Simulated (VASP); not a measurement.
**SnPt3 under strain**

Aim: follow the pressure of SnPt3 through compression, expansion and shear. All runs use LDA. Left out of this account: 1 further run (fields: a reference on another mesh). The start is a cell from a database of measured crystal structures.

Calculated with VASP 6.6.1; LDA; plane waves and PAW (Sn_d, Pt).

### 1. Starting point

The structure is cubic, space group Pm-3m (No. 221). The conventional cell has a = 4.000 Å, b = 4.000 Å, c = 4.000 Å, α = 90.00°, β = 90.00°, γ = 90.00°. Nearest to Sn lie 12 Pt at 2.83 Å. Pt has 4 Sn at 2.83 Å and 8 Pt at 2.83 Å nearest. Farther neighbours are not listed.

### 2. Bands, cell as listed

Levels along the symmetry lines show where the bands peak and cross; KPOINTS_OPT computes them in the converged potential. LDA, the lowest rung, knows the local density alone.

File INCAR:

```
SYSTEM = SnPt3
PREC = Accurate
ENCUT = 400
EDIFF = 1E-06
NELM = 100
ISMEAR = -1
SIGMA = 0.05
LREAL = .FALSE.
ALGO = Normal
GGA = CA
NBANDS = 36
LASPH = .TRUE.
LORBIT = 11
LWAVE = .FALSE.
LCHARG = .FALSE.
KPAR = 4
```

File POSCAR:

```
SnPt3
1.0
    4.0000000000      0.0000000000      0.0000000000
    0.0000000000      4.0000000000      0.0000000000
    0.0000000000      0.0000000000      4.0000000000
Sn Pt
1 3
Direct
    0.0000000000      0.0000000000      0.0000000000
    0.0000000000      0.5000000000      0.5000000000
    0.5000000000      0.0000000000      0.5000000000
    0.5000000000      0.5000000000      0.0000000000
```

File KPOINTS:

```
Automatic mesh
0
Gamma
8 8 8
0 0 0
```

File KPOINTS_OPT:

```
Line mode
16
Line-mode
Reciprocal
  0.00000000   0.00000000   0.00000000 GAMMA
  0.00000000   0.50000000   0.00000000 X

  0.00000000   0.50000000   0.00000000 X
  0.50000000   0.50000000   0.00000000 M

  0.50000000   0.50000000   0.00000000 M
  0.00000000   0.00000000   0.00000000 GAMMA

  0.00000000   0.00000000   0.00000000 GAMMA
  0.50000000   0.50000000   0.50000000 R

  0.50000000   0.50000000   0.50000000 R
  0.00000000   0.50000000   0.00000000 X

  0.50000000   0.50000000   0.00000000 M
  0.50000000   0.50000000   0.50000000 R
```

PAW data sets: Sn_d and Pt (LDA family, release 64).

Started as:

```sh
> mpirun -np 4 vasp_std
```

What it wrote:

```text
[banner, memory and clock lines left out]
running    4 mpi-ranks, on    1 nodes
 distrk:  each k-point on    1 cores,    4 groups
 distr:  one band on    1 cores,    1 groups

 POSCAR found type information on POSCAR SnPt
 POSCAR found :  2 types and       4 ions
 LDA part: xc-table for (Slater(with rela. corr.)+CA(PZ))
 , standard interpolation
 POSCAR, INCAR and KPOINTS ok, starting setup
 FFT: planning ... GRIDC
 FFT: planning ... GRID_SOFT
 FFT: planning ... GRID
 WAVECAR not read
 entering main loop
       N       E                     dE             d eps       ncg     rms          rms(c)
DAV:   1     0.341110543236E+03    0.34111E+03   -0.17054E+04  2744   0.139E+03
DAV:   2     0.595233528333E+01   -0.33516E+03   -0.30992E+03  2636   0.391E+02
DAV:   3    -0.286361762970E+02   -0.34589E+02   -0.33497E+02  2800   0.102E+02
DAV:   4    -0.296340889645E+02   -0.99791E+00   -0.99623E+00  2936   0.174E+01
DAV:   5    -0.296598733809E+02   -0.25784E-01   -0.25782E-01  3176   0.289E+00    0.191E+01
DAV:   6    -0.287297242714E+02    0.93015E+00   -0.17042E+00  2784   0.808E+00    0.954E+00
DAV:   7    -0.285989485524E+02    0.13078E+00   -0.12063E-01  3352   0.368E+00    0.388E+00
DAV:   8    -0.285834348538E+02    0.15514E-01   -0.24494E-02  3356   0.928E-01    0.389E-01
DAV:   9    -0.285818027991E+02    0.16321E-02   -0.53025E-03  3352   0.725E-01    0.687E-02
DAV:  10    -0.285818065442E+02   -0.37451E-05   -0.14566E-04  2996   0.915E-02    0.231E-02
DAV:  11    -0.285818055144E+02    0.10297E-05   -0.76641E-06  3452   0.203E-02    0.397E-03
DAV:  12    -0.285818054696E+02    0.44776E-07   -0.46413E-07  1672   0.622E-03
   1 F= -.28581805E+02 E0= -.28576794E+02  d E =-.100238E-01
 Start KPOINTS_OPT (optional k-point list driver)
k-point batch [1-35\96]
       N       E                     dE             ncg
DAV:   1     0.187538002605E+05   -0.10300E+05     2840
DAV:   2     0.698561832373E+04   -0.11768E+05     2592
DAV:   3     0.578013330902E+04   -0.12055E+04     2808
DAV:   4     0.574448228004E+04   -0.35651E+02     2880
DAV:   5     0.574352533958E+04   -0.95694E+00     3224
DAV:   6     0.574349847649E+04   -0.26863E-01     2980
DAV:   7     0.574349690252E+04   -0.15740E-02     3444
DAV:   8     0.574349686464E+04   -0.37877E-04     2464
DAV:   9     0.574349686285E+04   -0.17892E-05     1980
DAV:  10     0.574349686269E+04   -0.16265E-06     1692
[...]
k-point batch [71-96\96]
       N       E                     dE             ncg
DAV:   1     0.266645793670E+05   -0.19582E+05     2092
DAV:   2     0.180469561590E+05   -0.86176E+04     1928
DAV:   3     0.171626125189E+05   -0.88434E+03     2128
DAV:   4     0.171361526823E+05   -0.26460E+02     2252
DAV:   5     0.171354262693E+05   -0.72641E+00     2416
DAV:   6     0.171354083634E+05   -0.17906E-01     2320
DAV:   7     0.171354074125E+05   -0.95088E-03     2600
DAV:   8     0.171354073895E+05   -0.23009E-04     1884
DAV:   9     0.171354073887E+05   -0.83097E-06     1520
```

Wall time 16 s (4 MPI ranks of Intel Xeon 6975P-C (Granite Rapids), shared host); peak memory 0.76 GiB.

Lines that name or quote the potential files are left out of all logs, and their timing lines are given in words.

From OUTCAR (step 2):

```text
ion  position               nearest neighbor table
   1  0.000  0.000  0.000-   2 2.83   3 2.83   4 2.83   2 2.83   3 2.83   2 2.83   4 2.83   2 2.83
                             3 2.83   4 2.83   3 2.83   4 2.83
   2  0.000  0.500  0.500-   1 2.83   3 2.83   4 2.83   1 2.83   4 2.83   1 2.83   3 2.83   1 2.83
                             3 2.83   4 2.83   4 2.83   3 2.83
   3  0.500  0.000  0.500-   1 2.83   2 2.83   4 2.83   1 2.83   4 2.83   2 2.83   4 2.83   4 2.83
                             1 2.83   2 2.83   1 2.83   2 2.83
   4  0.500  0.500  0.000-   1 2.83   2 2.83   3 2.83   2 2.83   3 2.83   1 2.83   3 2.83   3 2.83
                             1 2.83   2 2.83   2 2.83   1 2.83

  LATTYP: Found a simple cubic cell.
 ALAT       =     4.0000000000

 Subroutine GETGRP returns: Found 48 space group operations
 (whereof 48 operations were pure point group operations)

The static configuration has the point symmetry O_h .

 Found     35 irreducible k-points:

   k-points           NKPTS =     35   k-points in BZ     NKDIM =     35   number of bands    NBANDS=     36

   dimension x,y,z NGX =    28 NGY =   28 NGZ =   28
   dimension x,y,z NGXF=    56 NGYF=   56 NGZF=   56

   ENCUT  =  400.0 eV  29.40 Ry    5.42 a.u.   6.52  6.52  6.52*2*pi/ulx,y,z

   NELECT =      44.0000    total number of electrons

 k-points in reciprocal lattice and weights: Automatic mesh
   0.00000000  0.00000000  0.00000000       0.002
   0.12500000  0.00000000  0.00000000       0.012
   0.25000000  0.00000000  0.00000000       0.012
   0.37500000  0.00000000  0.00000000       0.012
   0.50000000  0.00000000  0.00000000       0.006
   0.12500000  0.12500000  0.00000000       0.023
   0.25000000  0.12500000  0.00000000       0.047
   0.37500000  0.12500000  0.00000000       0.047
   0.50000000  0.12500000  0.00000000       0.023
[...]
0.50000000  0.50000000  0.37500000       0.012
   0.50000000  0.50000000  0.50000000       0.002

 average (electrostatic) potential at core
       1 -95.3661       2 -62.3256       3 -62.3256       4 -62.3256

 E-fermi :  11.8082

 k-point     1 :       0.0000    0.0000    0.0000
  band No.  band energies     occupation
    ...
     17      10.5311      2.00000
     18      10.5311      2.00000
     19      10.5791      2.00000
     20      10.5791      2.00000
     21      11.4094      1.99931
     22      11.9476      0.11606
     23      11.9476      0.11606
     24      11.9476      0.11606
     25      14.6970      0.00000
     26      18.0921      0.00000
    ...

 k-point     2 :       0.1250    0.0000    0.0000
  band No.  band energies     occupation
    ...
     17      10.5630      2.00000
     18      10.5688      2.00000
     19      10.5997      2.00000
     20      10.5997      2.00000
     21      11.2387      1.99998
     22      11.9481      0.11492
     23      12.2547      0.00026
     24      12.2547      0.00026
     25      15.0252      0.00000
     26      17.8256      0.00000
    ...

 k-point     3 :       0.2500    0.0000    0.0000
  band No.  band energies     occupation
    ...
     17      10.1225      2.00000
     18      10.2001      2.00000
     19      10.2001      2.00000
     20      10.4502      2.00000
     21      10.8394      2.00000
     22      11.9495      0.11199
     23      13.3138      0.00000
     24      13.3138      0.00000
     25      14.5613      0.00000
     26      17.9383      0.00000
    ...

  Total       -1.1393135     -1.1393135     -1.1393135      0.0000000     -0.0000000      0.0000000
  in kB      -28.5215988    -28.5215988    -28.5215988      0.0000000     -0.0000000      0.0000000
  external PRESSURE =     -28.5215988 kB  Pullay stress =       0.0000000 kB

  energy-cutoff  :      400.00
  volume of cell :       64.00
      direct lattice vectors                 reciprocal lattice vectors
     4.000000000  0.000000000  0.000000000     0.250000000  0.000000000  0.000000000
     0.000000000  4.000000000  0.000000000     0.000000000  0.250000000  0.000000000
     0.000000000  0.000000000  4.000000000     0.000000000  0.000000000  0.250000000

 POSITION                                       TOTAL-FORCE (eV/Angst)
 -----------------------------------------------------------------------------------
      0.00000      0.00000      0.00000         0.000000      0.000000      0.000000
      0.00000      2.00000      2.00000         0.000000      0.000000      0.000000
      2.00000      0.00000      2.00000         0.000000      0.000000      0.000000
      2.00000      2.00000      0.00000         0.000000      0.000000      0.000000
 -----------------------------------------------------------------------------------
    total drift:                               -0.000000      0.000000      0.000000

  FREE ENERGIE OF THE ION-ELECTRON SYSTEM (eV)
  ---------------------------------------------------
  free  energy   TOTEN  =       -28.5818054696 eV

  energy  without entropy=      -28.5717816383  energy(sigma->0) =      -28.57679355

 total charge
# of ion       s       p       d       tot
------------------------------------------
    1        1.082   1.121  10.147  12.350
    2        0.613   0.568   8.186   9.366
    3        0.613   0.568   8.186   9.366
    4        0.613   0.568   8.186   9.366
--------------------------------------------------
tot          2.920   2.824  34.706  40.449

[... 3 further parts left out ...]
```

Spin-orbit coupling is off here; with elements this heavy it splits and shifts levels by tenths of an eV or more. At this level the cell is under a tension of 2.9 GPa, so at these settings it is away from equilibrium.

Numbers from this step:

```
electronic steps        : 12
electrons               : 44
bands                   : 36
irreducible k points    : 35
symmetry operations     : 48
free energy (TOTEN)     : -28.58 eV
energy at zero smearing : -28.58 eV
Fermi energy            : 11.81 eV
pressure                : -2.852 GPa
metallic                : yes
```

Electronic bands along the path, in eV, zero at the Fermi level; # counts the bands kept:

```csv
point,#14,#15,#16,#17,#18,#19,#20,#21
Γ,-1.23,-1.23,-0.40,0.14,0.14,0.14,2.89,6.28
0.53 of the way,-1.69,-1.41,-1.01,0.14,1.68,1.68,2.65,6.11
X,-2.50,-2.36,-1.12,0.14,1.80,3.91,3.91,5.38
0.47 of the way,-2.22,-1.60,-1.50,-0.83,1.11,2.05,4.35,4.75
M,-2.60,-2.09,-1.93,-1.56,0.92,0.92,5.11,6.69
0.53 of the way,-1.68,-1.42,-1.14,-0.56,0.78,2.58,3.04,5.58
Γ,-1.23,-1.23,-0.40,0.14,0.14,0.14,2.89,6.28
0.53 of the way,-2.00,-2.00,-0.92,-0.21,0.92,0.92,3.77,4.56
R,-2.09,-2.09,-0.74,-0.31,-0.31,-0.31,0.88,3.65
0.53 of the way,-1.99,-1.98,-1.62,-0.57,1.53,1.53,1.98,3.58
X,-2.50,-2.36,-1.12,0.14,1.80,3.91,3.91,5.38
jump to M,-2.60,-2.09,-1.93,-1.56,0.92,0.92,5.11,6.69
0.47 of the way,-2.09,-1.99,-1.65,-1.02,0.44,0.44,2.56,4.67
R,-2.09,-2.09,-0.74,-0.31,-0.31,-0.31,0.88,3.65
```

Of the projections kept (Sn, Pt), the largest for each band there; the rest of the weight can lie on other orbitals:

```csv
point,#14,#15,#16,#17,#18,#19,#20,#21
Γ,Pt 0.99,Pt 0.99,Pt 1.00,Pt 1.00,Pt 1.00,Pt 1.00,Sn 0.51,Pt 0.93
X,Pt 0.98,Pt 1.00,Pt 1.00,Pt 1.00,Pt 0.55,Pt 0.52,Pt 0.52,Pt 0.87
M,Pt 0.94,Pt 1.00,Pt 1.00,Pt 0.88,Pt 0.94,Pt 0.94,Pt 0.56,Sn 0.58
Γ,Pt 0.99,Pt 0.99,Pt 1.00,Pt 1.00,Pt 1.00,Pt 1.00,Sn 0.51,Pt 0.93
R,Pt 0.98,Pt 0.98,Pt 1.00,Pt 1.00,Pt 1.00,Pt 1.00,Pt 0.61,Pt 0.96
X,Pt 0.98,Pt 1.00,Pt 1.00,Pt 1.00,Pt 0.55,Pt 0.52,Pt 0.52,Pt 0.87
```

There is no gap at this level.

### 3. Bands, volume times 1.04

The cell is expanded evenly, with fractional positions held.

INCAR is that of step 2.

File POSCAR:

```
SnPt3
1.0
    4.0526376153      0.0000000000      0.0000000000
    0.0000000000      4.0526376153      0.0000000000
    0.0000000000      0.0000000000      4.0526376153
Sn Pt
1 3
Direct
    0.0000000000      0.0000000000      0.0000000000
    0.0000000000      0.5000000000      0.5000000000
    0.5000000000      0.0000000000      0.5000000000
    0.5000000000      0.5000000000      0.0000000000
```

KPOINTS is that of step 2.

KPOINTS_OPT is that of step 2.

Started as:

```sh
> mpirun -np 4 vasp_std
```

What it wrote:

```text
[... set-up lines as in an earlier step ...]
 entering main loop
       N       E                     dE             d eps       ncg     rms          rms(c)
DAV:   1     0.343293268540E+03    0.34329E+03   -0.16878E+04  2764   0.138E+03
DAV:   2     0.615991244604E+01   -0.33713E+03   -0.31136E+03  2672   0.392E+02
DAV:   3    -0.285149664018E+02   -0.34675E+02   -0.33628E+02  2780   0.101E+02
DAV:   4    -0.295138639783E+02   -0.99890E+00   -0.99738E+00  2968   0.174E+01
DAV:   5    -0.295399840840E+02   -0.26120E-01   -0.26118E-01  3208   0.290E+00    0.170E+01
DAV:   6    -0.286080924418E+02    0.93189E+00   -0.18278E+00  2776   0.825E+00    0.845E+00
DAV:   7    -0.284888363256E+02    0.11926E+00   -0.10992E-01  3356   0.348E+00    0.375E+00
DAV:   8    -0.284726031114E+02    0.16233E-01   -0.30447E-02  3184   0.103E+00    0.431E-01
DAV:   9    -0.284708837157E+02    0.17194E-02   -0.57746E-03  3360   0.730E-01    0.712E-02
DAV:  10    -0.284708860021E+02   -0.22864E-05   -0.14998E-04  3032   0.942E-02    0.279E-02
DAV:  11    -0.284708843753E+02    0.16268E-05   -0.86504E-06  3552   0.203E-02    0.484E-03
DAV:  12    -0.284708843004E+02    0.74880E-07   -0.39439E-07  1660   0.580E-03
   1 F= -.28470884E+02 E0= -.28465813E+02  d E =-.101424E-01
 Start KPOINTS_OPT (optional k-point list driver)
k-point batch [1-35\96]
       N       E                     dE             ncg
DAV:   1     0.178900544384E+05   -0.10460E+05     2800
DAV:   2     0.616687303014E+04   -0.11723E+05     2596
DAV:   3     0.494424839891E+04   -0.12226E+04     2764
DAV:   4     0.490740169744E+04   -0.36847E+02     2884
DAV:   5     0.490643258260E+04   -0.96911E+00     3160
DAV:   6     0.490640501642E+04   -0.27566E-01     3004
DAV:   7     0.490640338490E+04   -0.16315E-02     3372
DAV:   8     0.490640334726E+04   -0.37638E-04     2520
DAV:   9     0.490640334570E+04   -0.15615E-05     1872
DAV:  10     0.490640334553E+04   -0.16591E-06     1668
[...]
k-point batch [71-96\96]
       N       E                     dE             ncg
DAV:   1     0.263976117297E+05   -0.20267E+05     2096
DAV:   2     0.177162264895E+05   -0.86814E+04     1932
DAV:   3     0.168268250984E+05   -0.88940E+03     2140
DAV:   4     0.167998079513E+05   -0.27017E+02     2240
DAV:   5     0.167990573572E+05   -0.75059E+00     2444
DAV:   6     0.167990393646E+05   -0.17993E-01     2316
DAV:   7     0.167990383604E+05   -0.10042E-02     2624
DAV:   8     0.167990383365E+05   -0.23922E-04     1856
DAV:   9     0.167990383353E+05   -0.11532E-05     1540
DAV:  10     0.167990383353E+05   -0.67339E-07     1340
```

Run time: 15 s. Hardware: 4 MPI ranks; peak memory 0.77 GiB.

OUTCAR, selected parts (step 3):

```text
  LATTYP: Found a simple cubic cell.
 ALAT       =     4.0526376153

The static configuration has the point symmetry O_h .

 Found     35 irreducible k-points:

   ENCUT  =  400.0 eV  29.40 Ry    5.42 a.u.   6.61  6.61  6.61*2*pi/ulx,y,z

   NELECT =      44.0000    total number of electrons

 E-fermi :  11.0788

 k-point     1 :       0.0000    0.0000    0.0000
  band No.  band energies     occupation
    ...
     17       9.9116      2.00000
     18       9.9400      2.00000
     19       9.9400      2.00000
     20       9.9400      2.00000
     21      10.6875      1.99920
     22      11.1905      0.19358
     23      11.1905      0.19358
     24      11.1905      0.19358
     25      13.6549      0.00000
     26      17.0669      0.00000
    ...

 k-point     2 :       0.1250    0.0000    0.0000
  band No.  band energies     occupation
    ...
     17       9.9025      2.00000
     18       9.9061      2.00000
     19       9.9690      2.00000
     20       9.9690      2.00000
     21      10.5302      1.99997
     22      11.1910      0.19196
     23      11.5192      0.00030
     24      11.5192      0.00030
     25      14.0157      0.00000
     26      16.8843      0.00000
    ...

  Total       -4.5405983     -4.5405983     -4.5405983      0.0000000      0.0000000      0.0000000
  in kB     -109.2975306   -109.2975306   -109.2975306      0.0000000      0.0000000      0.0000000
  external PRESSURE =    -109.2975306 kB  Pullay stress =       0.0000000 kB

  energy-cutoff  :      400.00
  volume of cell :       66.56
      direct lattice vectors                 reciprocal lattice vectors
     4.052637615  0.000000000  0.000000000     0.246752879  0.000000000  0.000000000
     0.000000000  4.052637615  0.000000000     0.000000000  0.246752879  0.000000000
     0.000000000  0.000000000  4.052637615     0.000000000  0.000000000  0.246752879

 POSITION                                       TOTAL-FORCE (eV/Angst)
 -----------------------------------------------------------------------------------
      0.00000      0.00000      0.00000         0.000000      0.000000      0.000000
      0.00000      2.02632      2.02632         0.000000      0.000000      0.000000
      2.02632      0.00000      2.02632         0.000000      0.000000      0.000000
      2.02632      2.02632      0.00000         0.000000      0.000000      0.000000
 -----------------------------------------------------------------------------------
    total drift:                                0.000000      0.000000      0.000000

  FREE ENERGIE OF THE ION-ELECTRON SYSTEM (eV)
  ---------------------------------------------------
  free  energy   TOTEN  =       -28.4708843004 eV

  energy  without entropy=      -28.4607419351  energy(sigma->0) =      -28.46581312

 total charge
# of ion       s       p       d       tot
------------------------------------------
    1        1.086   1.071  10.123  12.281
    2        0.594   0.522   8.157   9.274
    3        0.594   0.522   8.157   9.274
    4        0.594   0.522   8.157   9.274
--------------------------------------------------
tot          2.869   2.637  34.595  40.101

[... 4 parts as in an earlier step ...]

[... 6 further parts left out ...]
```

This step gave:

```
free energy (TOTEN)     : -28.47 eV
energy at zero smearing : -28.47 eV
Fermi energy            : 11.08 eV
pressure                : -10.93 GPa
```

Electronic bands along the path, in eV, zero at the Fermi level; # counts the bands kept:

```csv
point,#14,#15,#16,#17,#18,#19,#20,#21
Γ,-1.14,-1.14,-0.39,0.11,0.11,0.11,2.58,5.99
0.47 of the way,-1.44,-1.25,-0.87,0.11,1.32,1.32,2.65,5.87
X,-2.35,-2.22,-1.07,0.11,1.65,3.79,3.79,5.29
0.47 of the way,-2.08,-1.51,-1.42,-0.78,1.02,1.99,4.22,4.59
M,-2.46,-1.97,-1.81,-1.49,0.86,0.86,4.98,6.42
0.47 of the way,-1.67,-1.55,-1.14,-0.71,0.79,2.48,3.08,5.12
Γ,-1.14,-1.14,-0.39,0.11,0.11,0.11,2.58,5.99
0.53 of the way,-1.88,-1.88,-0.90,-0.21,0.89,0.89,3.66,4.39
R,-1.98,-1.98,-0.58,-0.31,-0.31,-0.31,0.70,3.45
0.47 of the way,-1.78,-1.67,-1.53,-0.51,1.09,1.42,1.44,3.39
X,-2.35,-2.22,-1.07,0.11,1.65,3.79,3.79,5.29
jump to M,-2.46,-1.97,-1.81,-1.49,0.86,0.86,4.98,6.42
0.47 of the way,-1.98,-1.87,-1.56,-0.97,0.42,0.42,2.40,4.48
R,-1.98,-1.98,-0.58,-0.31,-0.31,-0.31,0.70,3.45
```

Of the projections kept (Sn, Pt), the largest for each band there; the rest of the weight can lie on other orbitals:

```csv
point,#14,#15,#16,#17,#18,#19,#20,#21
Γ,Sn 0.51,Sn 0.51,Pt 1.00,Pt 1.00,Pt 1.00,Pt 1.00,Sn 0.51,Pt 0.93
X,Pt 0.98,Pt 1.00,Pt 1.00,Pt 1.00,Pt 0.56,Pt 0.51,Pt 0.51,Pt 0.87
M,Pt 0.94,Pt 1.00,Pt 1.00,Pt 0.89,Pt 0.94,Pt 0.94,Pt 0.57,Sn 0.58
Γ,Sn 0.51,Sn 0.51,Pt 1.00,Pt 1.00,Pt 1.00,Pt 1.00,Sn 0.51,Pt 0.93
R,Pt 0.98,Pt 0.98,Pt 1.00,Pt 1.00,Pt 1.00,Pt 1.00,Pt 0.62,Pt 0.96
X,Pt 0.98,Pt 1.00,Pt 1.00,Pt 1.00,Pt 0.56,Pt 0.51,Pt 0.51,Pt 0.87
```

 The pressure is -10.93 GPa.

For the pressure, step 2 gave -2.85 GPa; this run, with cell volume +4.0 %, gives -10.9 GPa.

(Part 1 of 4 ends here.)

[Lines on the potential files, build, host, timing and source positions are cut from VASP's logs without a mark.]

[Logs are printed without paths, hosts, clocks, repeated set-up lines and the standing remarks that a program may print on its own settings, such as how far it seeks lower states.]

[Hosts, paths, dates, database ids (printed as entryN), source tags and the programs' standing remarks are cut or masked in the printed files.]

[A measured line is paired with the nearest computed mode of its activity, which favours agreement.]

[In band tables of VASP the shares of atoms and orbitals are scaled to a sum of 1 inside the atoms' spheres.]
